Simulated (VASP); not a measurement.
The system is Si.

```
Si
1.0
    -1.62691    1.62691    1.32033
     1.62691   -1.62691    1.32033
     1.62691    1.62691   -1.32033
Si
1
Direct
  0.00000 0.00000 0.00000
```

```yaml
Program: VASP 6.6.1
Task: relaxation of cell and atoms
Functional: PBE
Dispersion: D3(BJ)
Potentials_or_basis: VASP PAW PBE potentials, release 64 (Si)
Cutoff: 600 eV
k_mesh: 13 × 13 × 13
Occupations: fermi-dirac, width 0.05 eV
Spin: no spin polarisation
```

At the start: pressure -1.8 GPa; volume 13.98 Å³/atom.

Question: Where does the relaxation end?

Answer: Over 9 steps the energy falls by 8.9 meV/atom and the volume is 13.76 Å³/atom (-1.5 %); space group I4/mmm (No. 139, to 0.05 Å).

The path:
| step | energy change (eV) | largest force (eV/Å) | pressure (GPa) | volume (Å³) |
| --- | --- | --- | --- | --- |
| 1 | 0.0000 | 0.0000 | -1.79 | 13.98 |
| 2 | -0.0043 | 0.0000 | 0.55 | 13.66 |
| 3 | -0.0046 | 0.0000 | 1.31 | 13.57 |
| 4 | -0.0072 | 0.0000 | 1.70 | 13.55 |
| 5 | -0.0075 | 0.0000 | 1.89 | 13.53 |
| 6 | -0.0076 | 0.0000 | 1.82 | 13.54 |
| 7 | -0.0089 | 0.0000 | 0.11 | 13.75 |
| 8 | -0.0089 | 0.0000 | 0.07 | 13.76 |
| 9 | -0.0089 | 0.0000 | 0.01 | 13.76 |

Final structure:
```xyz
1
Lattice="-1.6422 1.6422 1.2759 1.6422 -1.6422 1.2759 1.6422 1.6422 -1.2759" Properties=species:S:1:pos:R:3 pbc="T T T"
Si    0.0000    0.0000    0.0000
```

Caveat: pairwise dispersion overbinds metals, which lowers pressure and volume.

The PBE+D3(BJ) cell relaxation behind this took 47 s (wall time) on one MPI rank of Intel Xeon Platinum 8375C (Ice Lake). Launch command: `mpirun -np 1 vasp_std > vasp.out`. The host was shared with other jobs.
